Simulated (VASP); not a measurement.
# AlOs (Fd-3m) in VASP: notebook, part 2 of 2

VASP 6.6.1. The steps go on from the part before.

## Step 4: Single point, PBE

This run uses another cell than the first one, of 14.97 Å³/atom, 1.038 times its volume.

Input file INCAR:

```
ALGO = Normal ; EDIFF = 1E-6
ENCUT = 520 ; GGA = PE
ISIF = 2 ; ISMEAR = 0
LASPH = True ; LCHARG = True
LELF = True ; LREAL = False
LVHAR = True ; LWAVE = False
NBANDS = 19 ; NELM = 100
PREC = Accurate ; SIGMA = 0.1
```

Input file KPOINTS:

```
k-points
0
Gamma
  6 6 6
```

Input file POSCAR:

```
AlOs
1.0
    0.0000000000      3.1053240200      3.1053240200
    3.1053240200      0.0000000000      3.1053240200
    3.1053240200      3.1053240200      0.0000000000
Al Os
2 2
Direct
    0.0000000000      0.0000000000      0.0000000000
    0.2500000000      0.2500000000      0.2500000000
    0.5000000000      0.5000000000      0.5000000000
    0.7500000000      0.7500000000      0.7500000000
```

Potentials or basis: VASP PAW PBE potentials, release 64 (Al, Os).

On the command line:

```bash
> cat potpaw_PBE.64/Al/POTCAR potpaw_PBE.64/Os/POTCAR > POTCAR
> mpirun -np 1 vasp_std > vasp.out
```

OUTCAR:

```text
EDIFF = 1E-6
   ENCUT = 520
   GGA = PE
   ISIF = 2
   ISMEAR = 0
   LASPH = True
   LREAL = False
   NELM = 100
   PREC = Accurate

 ion  position               nearest neighbor table
   1  0.000  0.000  0.000-   4 2.69   4 2.69   4 2.69   2 2.69   4 2.69   2 2.69   2 2.69   2 2.69
                             3 3.11   3 3.11   3 3.11   3 3.11   3 3.11   3 3.11
   2  0.250  0.250  0.250-   1 2.69   1 2.69   1 2.69   1 2.69   3 2.69   3 2.69   3 2.69   3 2.69
                             4 3.11   4 3.11   4 3.11   4 3.11   4 3.11   4 3.11
   3  0.500  0.500  0.500-   2 2.69   2 2.69   2 2.69   2 2.69   4 2.69   4 2.69   4 2.69   4 2.69
                             1 3.11   1 3.11   1 3.11   1 3.11   1 3.11   1 3.11
   4  0.750  0.750  0.750-   3 2.69   3 2.69   3 2.69   1 2.69   3 2.69   1 2.69   1 2.69   1 2.69
                             2 3.11   2 3.11   2 3.11   2 3.11   2 3.11   2 3.11

  LATTYP: Found a face centered cubic cell.
 ALAT       =     6.2106480400

  Lattice vectors:

 A1 = (   0.0000000000,   3.1053240200,   3.1053240200)
 A2 = (   3.1053240200,   0.0000000000,   3.1053240200)
 A3 = (   3.1053240200,   3.1053240200,   0.0000000000)

Analysis of symmetry for initial positions (statically):
=====================================================================
 Subroutine PRICEL returns:
 Original cell was already a primitive cell.

 Routine SETGRP: Setting up the symmetry group for a
 face centered cubic supercell.

 Subroutine GETGRP returns: Found 48 space group operations
 (whereof 24 operations were pure point group operations)
 out of a pool of 48 trial point group operations.

The static configuration has the point symmetry T_d .
 The point group associated with its full space group is O_h .

Analysis of symmetry for dynamics (positions and initial velocities):
=====================================================================
 Subroutine PRICEL returns:
 Original cell was already a primitive cell.
[... 123 lines left out ...]
     AMIX     =   0.40;   BMIX     =  1.00
     AMIX_MAG =   1.60;   BMIX_MAG =  1.00
  volume/ion in A,a.u.               =      14.97       101.04
  Fermi-wavevector in a.u.,A,eV,Ry     =   1.172462  2.215632 18.703484  1.374667
  Thomas-Fermi vector in A             =   2.308890
   LORBIT       =      0    0 simple, 1 ext, 2 COOP (PROOUT), +10 PAW based schemes
   GGA     = PE    functional components
   LHFCALC =     F    Hartree Fock is set to
   AEXX    =    0.0000 exact exchange contribution
   IVDW    =     0    specifies the selected vdW correction
   LEPSILON=     F    determine dielectric tensor
   LRPA    =     F    only Hartree local field effects (RPA)
 non-spin polarized calculation
 Gauss-broadening in eV      SIGMA  =   0.10
  energy-cutoff  :      520.00
  volume of cell :       59.89
 maximum number of plane-waves:      1639
 NGX is ok and might be reduce to    36
   NGX = 17   NGY = 17   NGZ = 17

 number of electron      22.0000000 magnetization

 Free energy of the ion-electron system (eV)
  ---------------------------------------------------
  ext. energy  EPLUGINS =         0.00000000
  ---------------------------------------------------
  free energy    TOTEN  =       -29.74341945 eV

  energy without entropy =      -29.72530189  energy(sigma->0) =      -29.73436067

 E-fermi :   8.8472     XC(G=0): -12.1017

 val. band max:        8.7535874462   @ k =  -0.1667   0.1667   0.0000
 cond. band min:       8.8531876834   @ k =  -0.3333   0.5000   0.1667
 fundamental gap:      0.0996002372
 Fermi energy:         8.8472045547

 k-point     1 :       0.0000    0.0000    0.0000
  band No.  band energies     occupation
      1      -2.4270      2.00000
      2       4.3575      2.00000
      3       4.3575      2.00000
      4       4.4564      2.00000
      5       4.4564      2.00000
      6       4.4564      2.00000
[... 329 lines left out ...]
      6       4.9294      2.00000
[... 11 lines left out ...]
     18      15.1326      0.00000
     19      17.9407      0.00000

------------------------ aborting loop because EDIFF is reached ----------------------------------------

  FORCE on cell =-STRESS in cart. coord.  units (eV):
  Direction    XX          YY          ZZ          XY          YZ          ZX
  --------------------------------------------------------------------------------------
  -------------------------------------------------------------------------------------
  Total       -2.7865909     -2.7865909     -2.7865909     -0.0000000     -0.0000000     -0.0000000
  in kB      -74.5474909    -74.5474909    -74.5474909     -0.0000000     -0.0000000     -0.0000000
  external PRESSURE =     -74.5474909 kB  Pullay stress =       0.0000000 kB

 VOLUME and BASIS-vectors are now :
 -----------------------------------------------------------------------------
  energy-cutoff  :      520.00
  volume of cell :       59.89
      direct lattice vectors                 reciprocal lattice vectors
     0.000000000  3.105324020  3.105324020    -0.161013793  0.161013793  0.161013793
     3.105324020  0.000000000  3.105324020     0.161013793 -0.161013793  0.161013793
     3.105324020  3.105324020  0.000000000     0.161013793  0.161013793 -0.161013793

 POSITION                                       TOTAL-FORCE (eV/Angst)
 -----------------------------------------------------------------------------------
      0.00000      0.00000      0.00000        -0.000000     -0.000000     -0.000000
      1.55266      1.55266      1.55266         0.000000      0.000000      0.000000
      3.10532      3.10532      3.10532        -0.000000     -0.000000     -0.000000
      4.65799      4.65799      4.65799         0.000000     -0.000000      0.000000
 -----------------------------------------------------------------------------------
    total drift:                                0.000000      0.000000      0.000000

  FREE ENERGIE OF THE ION-ELECTRON SYSTEM (eV)
  ---------------------------------------------------
  free  energy   TOTEN  =       -29.7434194542 eV

  energy  without entropy=      -29.7253018936  energy(sigma->0) =      -29.73436067
```

OSZICAR:

```text
N       E                     dE             d eps       ncg     rms          rms(c)
DAV:   1     0.975903634723E+02    0.97590E+02   -0.92751E+03   608   0.102E+03
DAV:   2    -0.223753739512E+02   -0.11997E+03   -0.11051E+03   625   0.279E+02
DAV:   3    -0.312798767177E+02   -0.89045E+01   -0.85909E+01   810   0.589E+01
DAV:   4    -0.314520263943E+02   -0.17215E+00   -0.17156E+00   694   0.917E+00
DAV:   5    -0.314549956717E+02   -0.29693E-02   -0.29689E-02   737   0.131E+00    0.189E+01
DAV:   6    -0.300033537769E+02    0.14516E+01   -0.62010E+00   885   0.158E+01    0.553E+00
DAV:   7    -0.298111979119E+02    0.19216E+00   -0.52098E-01   673   0.481E+00    0.448E+00
DAV:   8    -0.297436332528E+02    0.67565E-01   -0.92746E-02   685   0.183E+00    0.295E-01
DAV:   9    -0.297435100948E+02    0.12316E-03   -0.41535E-03   718   0.419E-01    0.110E-01
DAV:  10    -0.297434171623E+02    0.92932E-04   -0.28590E-04   752   0.113E-01    0.359E-02
DAV:  11    -0.297434204343E+02   -0.32720E-05   -0.28182E-05   670   0.339E-02    0.105E-02
DAV:  12    -0.297434194542E+02    0.98015E-06   -0.11332E-06   500   0.670E-03
   1 F= -.29743419E+02 E0= -.29734361E+02  d E =-.181176E-01
```

stdout:

```text
POSCAR found type information on POSCAR AlOs
 POSCAR found :  2 types and       4 ions
 scaLAPACK will be used
 LDA part: xc-table for (Slater+PW92), standard interpolation
 POSCAR, INCAR and KPOINTS ok, starting setup
 FFT: planning ... GRIDC
 FFT: planning ... GRID_SOFT
 FFT: planning ... GRID
 WAVECAR not read
 entering main loop
```

It took 22 s on 1 thread of Intel Xeon Platinum 8488C (Sapphire Rapids), shared host; peak memory 0.2 GiB.

Results:

```yaml
Free_energy: -29.7434 eV
Pressure: -7.5 GPa
Band_gap_on_the_k_mesh: zero (band 11 reaches 9.48 eV, above the bottom of band 12 at 8.36 eV)
```

Caveat: spin-orbit coupling is left out, which moves the levels of the heavy elements.

## Step 5: Overview

| task | cell | k mesh | cutoff (eV) | gap on the mesh (eV) | pressure (GPa) |
| --- | --- | --- | --- | --- | --- |
| single point | a = 4.338 Å, angles 60.0°, 4 atoms | 14 × 14 × 14 | 520 | none | 0.1 |
| relaxation of cell and atoms | relaxed from a = 4.339 Å, angles 60.0°, 4 atoms | 14 × 14 × 14 | 600 | none | 0.0 |
| single point | a = 4.392 Å, angles 60.0°, 4 atoms | 6 × 6 × 6 | 520 | none | -7.5 |

Alike in all rows: level PBE; potentials or basis VASP PAW PBE potentials, release 64 (Al, Os); no spin polarisation; smearing gaussian 0.1 eV.

Caveats: spin-orbit coupling is left out, which moves the levels of the heavy elements; the relaxation stopped at its first step, so nothing moved (some runs).

Absolute energies hang on the potentials; compare differences alone.
